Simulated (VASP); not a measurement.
# Ge, free-energy difference between two settings: which settings are enough?

Ge, Cmcm (no. 63), 8 atoms in the cell. PBE, thermodynamic integration between two settings; PAW potentials Ge (PBE set). VASP 6.6.1.

Wanted: free-energy difference within 2 meV/atom.

Temperature (K): 610; Difference taken: PBE less PBEsol.

The series start from Coupling points: 2; Time per coupling point (ps): 0.3. Each series keeps the choices made before it, and each single choice may use up half of a tolerance.

## Coupling points

| Coupling points | Free-energy difference (meV/atom) | Time (s) |
|---|---|---|
| 1 | 489.0 | 56 |
| 2 | 489.0 | 127 |
| 3 (reference) | 489.0 | 170 |

Chosen: 1, the loosest value from which every tighter one stays within half of the tolerance.

## Time per coupling point (ps)

| Time per coupling point (ps) | Free-energy difference (meV/atom) | Time (s) |
|---|---|---|
| 0.1 | 483.9 | 20 |
| 0.3 | 489.0 | 56 |
| 0.6 (reference) | 487.8 | 111 |

Chosen: 0.6; the next looser run is off by more than half of the tolerance, so convergence isn't shown beyond this value.

The choices weren't compared together with a run at all the tightest settings, so their joint error isn't shown.

## The input

01/INCAR:
```
PREC = Normal
ENCUT = 240
EDIFF = 1e-05
LREAL = .FALSE.
ALGO = Fast
NELMIN = 4
NELM = 100
ISYM = 0
ISMEAR = 1
SIGMA = 0.2
LWAVE = .FALSE.
LCHARG = .FALSE.
IBRION = 0
ISIF = 2
TEBEG = 610
POTIM = 3.0
RANDOM_SEED = 709647 0 0
MDALGO = 2
SMASS = 0
VCAIMAGES = 0.5
NCORE_IN_IMAGE1 = 2
NSW = 200
GGA = PE
```

02/INCAR:
```
PREC = Normal
ENCUT = 240
EDIFF = 1e-05
LREAL = .FALSE.
ALGO = Fast
NELMIN = 4
NELM = 100
ISYM = 0
ISMEAR = 1
SIGMA = 0.2
LWAVE = .FALSE.
LCHARG = .FALSE.
IBRION = 0
ISIF = 2
TEBEG = 610
POTIM = 3.0
RANDOM_SEED = 709647 0 0
MDALGO = 2
SMASS = 0
VCAIMAGES = 0.5
NCORE_IN_IMAGE1 = 2
NSW = 200
GGA = PS
```

INCAR:
```
SYSTEM = Ge
PREC = Normal
ENCUT = 240
EDIFF = 1E-5
LREAL = .FALSE.
ALGO = Fast
NELMIN = 4
NELM = 100
ISYM = 0
ISMEAR = 1
SIGMA = 0.2
LWAVE = .FALSE.
LCHARG = .FALSE.
IBRION = 0
ISIF = 2
TEBEG = 610
POTIM = 3.0
RANDOM_SEED = 709647 0 0
MDALGO = 2
SMASS = 0
VCAIMAGES = 0.5
NCORE_IN_IMAGE1 = 2
NSW = 200
```

01/KPOINTS:
```
k-points
0
Gamma
  2 3 3
```

02/KPOINTS:
```
k-points
0
Gamma
  2 3 3
```

KPOINTS:
```
k-points
0
Gamma
  2 3 3
```

01/POSCAR:
```
Ge
1.0
    5.9522117000      0.0000000000      0.0000000000
    0.0000000000      5.1893792200      0.0000000000
    0.0000000000      0.0000000000      4.7275957900
Ge
8
Direct
    0.2500000000      0.1665533700      0.7500000000
    0.7500000000      0.1665533700      0.7500000000
    0.0000000000      0.3334466300      0.2500000000
    0.5000000000      0.3334466300      0.2500000000
    0.0000000000      0.6665533700      0.7500000000
    0.5000000000      0.6665533700      0.7500000000
    0.2500000000      0.8334466300      0.2500000000
    0.7500000000      0.8334466300      0.2500000000
```

02/POSCAR:
```
Ge
1.0
    5.9522117000      0.0000000000      0.0000000000
    0.0000000000      5.1893792200      0.0000000000
    0.0000000000      0.0000000000      4.7275957900
Ge
8
Direct
    0.2500000000      0.1665533700      0.7500000000
    0.7500000000      0.1665533700      0.7500000000
    0.0000000000      0.3334466300      0.2500000000
    0.5000000000      0.3334466300      0.2500000000
    0.0000000000      0.6665533700      0.7500000000
    0.5000000000      0.6665533700      0.7500000000
    0.2500000000      0.8334466300      0.2500000000
    0.7500000000      0.8334466300      0.2500000000
```

Commands:
```
cat potpaw_PBE.64/Ge/POTCAR > POTCAR
mpirun -np 4 vasp_std > vasp.out
```

The chosen input took VASP 6.6.1 111 s on 4 cores (AMD EPYC 9R45 (Zen 5)), a shared host.
